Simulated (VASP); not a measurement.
## YSi2Ir2: structure and properties in VASP

How well does r2SCAN reproduce what experiment finds for YSi2Ir2? The cell is relaxed first, and properties follow on it. The steps: full relaxation (r2SCAN), density, ELF and potential (r2SCAN), band structure (r2SCAN), density of states (r2SCAN), electric field gradients (r2SCAN), independent-particle dielectric function (r2SCAN) and band structure (r2SCAN), changed input. The start is a computed cell from the Materials Project.

Main program and level: VASP 6.6.1; r2SCAN; plane waves and PAW (Y_sv, Si, Ir).

**Measured values to reproduce.**

For YIr2Si2, ThCr2Si2-type (low-temperature polymorph) (annealed at 900 C and slowly cooled, 300 K), “Superconductivity in the YIr2Si2 and LaIr2Si2 Polymorphs” (2012, arxiv:1205.6667) gives, by powder XRD, Rietveld: lattice constant a 4.0483 ± 0.0002 Å.

## (1) Starting point

Before any relaxation, the start is as follows. Symmetry: I4/mmm, No. 139, tetragonal system. Conventional cell: a = 4.068 Å, b = 4.068 Å, c = 9.926 Å, α = 90.00°, β = 90.00°, γ = 90.00°. Nearest to Y lie 10 Si at 3.12 to 3.75 Å and 8 Ir at 3.21 Å. Si has 4 Ir at 2.40 Å and 1 Si at 2.42 Å and 5 Y at 3.12 to 3.75 Å nearest. Nearest to Ir lie 4 Si at 2.40 Å and 4 Ir at 2.88 Å and 4 Y at 3.21 Å. Farther neighbours are not listed.

## (2) Full relaxation (r2SCAN)

Properties are meant for the cell that this level of theory prefers, so cell and atoms are relaxed first (ISIF = 3) until forces and stress are small; EDIFFG sets the threshold. r2SCAN adds the kinetic-energy density, costs more than a GGA and is run with LASPH.

Contents of INCAR:

```
SYSTEM = YSi2Ir2
PREC = Accurate
ENCUT = 400
EDIFF = 1E-06
NELM = 100
ISMEAR = 1
SIGMA = 0.2
LREAL = .FALSE.
ALGO = Normal
METAGGA = R2SCAN
LASPH = .TRUE.
NBANDS = 24
LORBIT = 11
LWAVE = .FALSE.
LCHARG = .FALSE.
KPAR = 4
IBRION = 2
NSW = 60
ISIF = 3
EDIFFG = -0.01
```

Contents of POSCAR:

```
YSi2Ir2
1.0
   -4.0681275848      0.0000000000      0.0000000000
    0.0000000000      4.0681275848      0.0000000000
    2.0340637924     -2.0340637924     -4.9628630930
Y Si Ir
1 2 2
Direct
    0.0000000000      0.0000000000      0.0000000000
    0.3780129400      0.3780129400      0.7560258800
    0.6219870600      0.6219870600      0.2439741200
    0.7500000000      0.2500000000      0.5000000000
    0.2500000000      0.7500000000      0.5000000000
```

Contents of KPOINTS:

```
Automatic mesh
0
Gamma
7 7 7
0 0 0
```

Potentials, in the order of the species: Y_sv, Si and Ir (PBE family, release 64).

The run is started by

```
> mpirun -np 4 vasp_std
```

The log of the run:

```text
[banner, memory and clock lines left out]
running    4 mpi-ranks, on    1 nodes
 distrk:  each k-point on    1 cores,    4 groups
 distr:  one band on    1 cores,    1 groups

 POSCAR found type information on POSCAR Y SiIr
 POSCAR found :  3 types and       5 ions
|                                                                             |
|               ----> ADVICE to this user running VASP <----                  |
|                                                                             |
|     You enforced a specific xc type in the INCAR file but a different       |
|     [... a line on the potential file left out ...]
|     I HOPE YOU KNOW WHAT YOU ARE DOING!                                     |
|                                                                             |

 LDA part: xc-table for (None), standard interpolation
 POSCAR, INCAR and KPOINTS ok, starting setup
 FFT: planning ... GRIDC
 FFT: planning ... GRID_SOFT
 FFT: planning ... GRID
 WAVECAR not read
 entering main loop
       N       E                     dE             d eps       ncg     rms          rms(c)
DAV:   1     0.111441169516E+03    0.11144E+03   -0.14815E+04  1920   0.122E+03
DAV:   2    -0.140060824063E+03   -0.25150E+03   -0.24026E+03  1952   0.358E+02
DAV:   3    -0.157607343924E+03   -0.17547E+02   -0.17184E+02  2776   0.796E+01
DAV:   4    -0.158288367833E+03   -0.68102E+00   -0.67897E+00  2992   0.163E+01
DAV:   5    -0.158304638920E+03   -0.16271E-01   -0.16266E-01  2728   0.200E+00    0.384E+01
DAV:   6    -0.149010282305E+03    0.92944E+01   -0.13170E+01  3184   0.313E+01    0.167E+01
DAV:   7    -0.148599270997E+03    0.41101E+00   -0.45547E+00  2960   0.162E+01    0.138E+01
DAV:   8    -0.148531690844E+03    0.67580E-01   -0.58187E-01  2960   0.660E+00    0.468E+00
DAV:   9    -0.148507856630E+03    0.23834E-01   -0.32849E-01  2920   0.425E+00    0.922E-01
DAV:  10    -0.148501549558E+03    0.63071E-02   -0.51697E-02  2872   0.202E+00    0.355E-01
DAV:  11    -0.148501710606E+03   -0.16105E-03   -0.13968E-03  2416   0.251E-01    0.153E-01
DAV:  12    -0.148501753172E+03   -0.42566E-04   -0.23719E-04  2560   0.103E-01    0.239E-02
DAV:  13    -0.148501756698E+03   -0.35261E-05   -0.19671E-05  2864   0.263E-02    0.367E-02
DAV:  14    -0.148501758101E+03   -0.14028E-05   -0.36957E-06  2144   0.143E-02    0.543E-03
DAV:  15    -0.148501758416E+03   -0.31504E-06   -0.88792E-07  1648   0.722E-03
   1 F= -.14850176E+03 E0= -.14849997E+03  d E =-.148502E+03
 curvature:   0.00 expect dE= 0.000E+00 dE for cont linesearch  0.000E+00
 trial: gam= 0.00000 g(F)=  0.379E-03 g(S)=  0.241E-03 ort = 0.000E+00 (trialstep = 0.100E+01)
 search vector abs. value=  0.620E-03
 bond charge predicted
       N       E                     dE             d eps       ncg     rms          rms(c)
DAV:   1    -0.148502396702E+03   -0.63860E-03   -0.23923E-02  2032   0.124E+00    0.161E-01
DAV:   2    -0.148502107710E+03    0.28899E-03   -0.11186E-03  2872   0.266E-01    0.652E-02
DAV:   3    -0.148502023218E+03    0.84492E-04   -0.21333E-04  3064   0.846E-02    0.464E-02
DAV:   4    -0.148502016202E+03    0.70152E-05   -0.56642E-05  3176   0.502E-02    0.416E-02
DAV:   5    -0.148502017934E+03   -0.17321E-05   -0.10969E-05  2768   0.217E-02    0.109E-02
DAV:   6    -0.148502017457E+03    0.47783E-06   -0.40730E-06  2552   0.157E-02
   2 F= -.14850202E+03 E0= -.14850030E+03  d E =-.259040E-03
 trial-energy change:   -0.000259  1 .order   -0.000261   -0.000620    0.000099
 step:   0.8628(harm=  0.8628)  dis= 0.00261  next Energy=  -148.502026 (dE=-0.267E-03)
 bond charge predicted
       N       E                     dE             d eps       ncg     rms          rms(c)
DAV:   1    -0.148502031130E+03   -0.13195E-04   -0.44910E-04  2032   0.170E-01    0.221E-02
DAV:   2    -0.148502025764E+03    0.53659E-05   -0.22281E-05  2896   0.369E-02    0.962E-03
DAV:   3    -0.148502023899E+03    0.18648E-05   -0.37200E-06  2312   0.118E-02    0.615E-03
DAV:   4    -0.148502023576E+03    0.32285E-06   -0.12203E-06  1456   0.813E-03
   3 F= -.14850202E+03 E0= -.14850030E+03  d E =-.265160E-03
 curvature:  -0.43 expect dE=-0.105E-04 dE for cont linesearch -0.303E-08
 trial: gam= 0.03588 g(F)=  0.582E-05 g(S)=  0.185E-04 ort = 0.209E-05 (trialstep = 0.973E+00)
 search vector abs. value=  0.253E-04
 reached required accuracy - stopping structural energy minimisation
```

It took 2.2 min on 4 MPI ranks of AMD EPYC 7R43, shared host; peak memory 0.82 GiB.

The logs omit lines about the potential files and the build; timing stands in the text.

OUTCAR, selected parts (step 2):

```text
ion  position               nearest neighbor table
   1  0.000  0.000  0.000-   2 3.12   3 3.12   3 3.12   3 3.12   2 3.12   2 3.12   3 3.12   2 3.12
                             5 3.21   4 3.21   5 3.21   4 3.21   4 3.21   5 3.21   5 3.21   4 3.21
   2  0.378  0.378  0.756-   5 2.40   4 2.40   4 2.40   5 2.40   3 2.42   1 3.12   1 3.12   1 3.12
                             1 3.12   1 3.75
   3  0.622  0.622  0.244-   5 2.40   4 2.40   4 2.40   5 2.40   2 2.42   1 3.12   1 3.12   1 3.12
                             1 3.12   1 3.75
   4  0.750  0.250  0.500-   2 2.40   3 2.40   3 2.40   2 2.40   5 2.88   5 2.88   5 2.88   5 2.88
                             1 3.21   1 3.21   1 3.21   1 3.21
   5  0.250  0.750  0.500-   2 2.40   3 2.40   3 2.40   2 2.40   4 2.88   4 2.88   4 2.88   4 2.88
                             1 3.21   1 3.21   1 3.21   1 3.21

  LATTYP: Found a body centered tetragonal cell.
 ALAT       =     4.0681275848
 C/A-ratio  =     2.4398758345

 Subroutine GETGRP returns: Found 16 space group operations
 (whereof 16 operations were pure point group operations)

The static configuration has the point symmetry D_4h.

 Found     40 irreducible k-points:

   k-points           NKPTS =     40   k-points in BZ     NKDIM =     40   number of bands    NBANDS=     24

   dimension x,y,z NGX =    28 NGY =   28 NGZ =   40
   dimension x,y,z NGXF=    56 NGYF=   56 NGZF=   80

   ENCUT  =  400.0 eV  29.40 Ry    5.42 a.u.   6.63  6.63  9.35*2*pi/ulx,y,z

   NELECT =      37.0000    total number of electrons

 k-points in reciprocal lattice and weights: Automatic mesh
   0.00000000  0.00000000  0.00000000       0.003
   0.14285714  0.00000000 -0.00000000       0.023
   0.28571429  0.00000000  0.00000000       0.023
   0.42857143  0.00000000 -0.00000000       0.023
   0.14285714  0.14285714 -0.00000000       0.023
   0.28571429  0.14285714 -0.00000000       0.047
   0.42857143  0.14285714 -0.00000000       0.047
  -0.42857143  0.14285714  0.00000000       0.047
  -0.28571429  0.14285714  0.00000000       0.047
[...]
0.00000000  0.00000000  0.42857143       0.006
   0.14285714  0.00000000  0.42857143       0.012

 average (electrostatic) potential at core
       1 -36.6354       2 -84.1497       3 -84.1497       4 -55.2938       5 -55.2938

 E-fermi :   8.3352

 k-point     1 :       0.0000    0.0000    0.0000
  band No.  band energies     occupation
    ...
     15       6.1052      2.00000
     16       7.0409      2.00000
     17       7.1025      2.00000
     18       7.1025      2.00000
     19       7.7276      2.00015
     20       9.0615     -0.00000
     21      10.7134     -0.00000
     22      10.7134     -0.00000
     23      11.2274     -0.00000
     24      12.2625     -0.00000

 k-point     2 :       0.1429    0.0000   -0.0000
  band No.  band energies     occupation
    ...
     15       6.2561      2.00000
     16       6.7400      2.00000
     17       6.7597      2.00000
     18       6.9461      2.00000
     19       7.7712      2.00049
     20       9.2380     -0.00000
     21       9.8678     -0.00000
     22      10.5101     -0.00000
     23      12.4997      0.00000
     24      12.7438      0.00000

 k-point     3 :       0.2857    0.0000    0.0000
  band No.  band energies     occupation
    ...
     15       5.9672      2.00000
     16       6.0098      2.00000
     17       6.0786      2.00000
     18       6.9254      2.00000
     19       8.2897      1.37398
     20       8.7759     -0.00785
     21      10.2540     -0.00000
     22      10.7144     -0.00000
     23      12.8726      0.00000
     24      13.1827      0.00000

  Total       -0.0291225     -0.0291225     -0.0149062      0.0000000      0.0000000      0.0000000
  in kB       -0.5675061     -0.5675061     -0.2904763      0.0000000      0.0000000      0.0000000
  external PRESSURE =      -0.4751628 kB  Pullay stress =       0.0000000 kB

  energy-cutoff  :      400.00
  volume of cell :       82.22
      direct lattice vectors                 reciprocal lattice vectors
    -4.071473686  0.000000000 -0.000000000    -0.245611314  0.000000000 -0.100810383
     0.000000000  4.071473686  0.000000000     0.000000000  0.245611314 -0.100810383
     2.035736843 -2.035736843 -4.959806591     0.000000000  0.000000000 -0.201620765

 POSITION                                       TOTAL-FORCE (eV/Angst)
 -----------------------------------------------------------------------------------
     -0.00000      0.00000     -0.00000         0.000000     -0.000000      0.000000
      0.00000     -0.00000     -3.74714         0.000000     -0.000000      0.007770
     -2.03574      2.03574     -1.21267        -0.000000      0.000000     -0.007770
     -2.03574      0.00000     -2.47990        -0.000000      0.000000      0.000000
      0.00000      2.03574     -2.47990         0.000000     -0.000000      0.000000
 -----------------------------------------------------------------------------------
    total drift:                               -0.000000      0.000000     -0.000000

  FREE ENERGIE OF THE ION-ELECTRON SYSTEM (eV)
  ---------------------------------------------------
  free  energy   TOTEN  =      -148.5020235761 eV

  energy  without entropy=     -148.4968527950  energy(sigma->0) =     -148.50029998

 reached required accuracy - stopping structural energy minimisation

 total charge
# of ion       s       p       d       f       tot
--------------------------------------------------
    1        2.156   6.360   0.932   0.047   9.495
    2        0.724   0.940   0.000   0.000   1.664
    3        0.724   0.940   0.000   0.000   1.664
    4        0.675   0.750   7.191   0.000   8.616
    5        0.675   0.750   7.191   0.000   8.616
--------------------------------------------------
tot          4.955   9.738  15.314   0.047  30.054

[... 3 further parts left out ...]
```

This run has no spin polarisation. Its electron count is odd, so without a moment it is a metal by construction. The PAW data sets were made with PBE, which is usual practice but a small mismatch for other functionals. The run keeps the 16 symmetry operations of its start, so it cannot find a distortion of lower symmetry.

Little changed from the start: no atom moved by 0.005 Å and no cell edge by 0.1 %.

This step gave:

- electrons: 37
- bands: 24
- irreducible k-points: 40
- symmetry operations: 16
- free energy (TOTEN): -148.5020 eV
- energy at zero smearing: -148.5003 eV
- Fermi energy: 8.335 eV
- pressure: -0.04752 GPa
- metallic: yes
- SCF cycles over all ionic steps: 25

It ends with a largest force of 0.008 eV/Å and a pressure of -0.05 GPa.

(Continued in part 2 of 4.)

[Lines on the potential files, build, host, timing and source positions are cut from VASP's logs without a mark.]

[Logs are printed without paths, hosts, clocks, repeated set-up lines and the standing remarks that a program may print on its own settings, such as how far it seeks lower states.]

[Hosts, paths, dates, database ids (printed as entryN), source tags and the programs' standing remarks are cut or masked in the printed files.]

[A measured line is paired with the nearest computed mode of its activity, which favours agreement.]

[In band tables of VASP the shares of atoms and orbitals are scaled to a sum of 1 inside the atoms' spheres.]
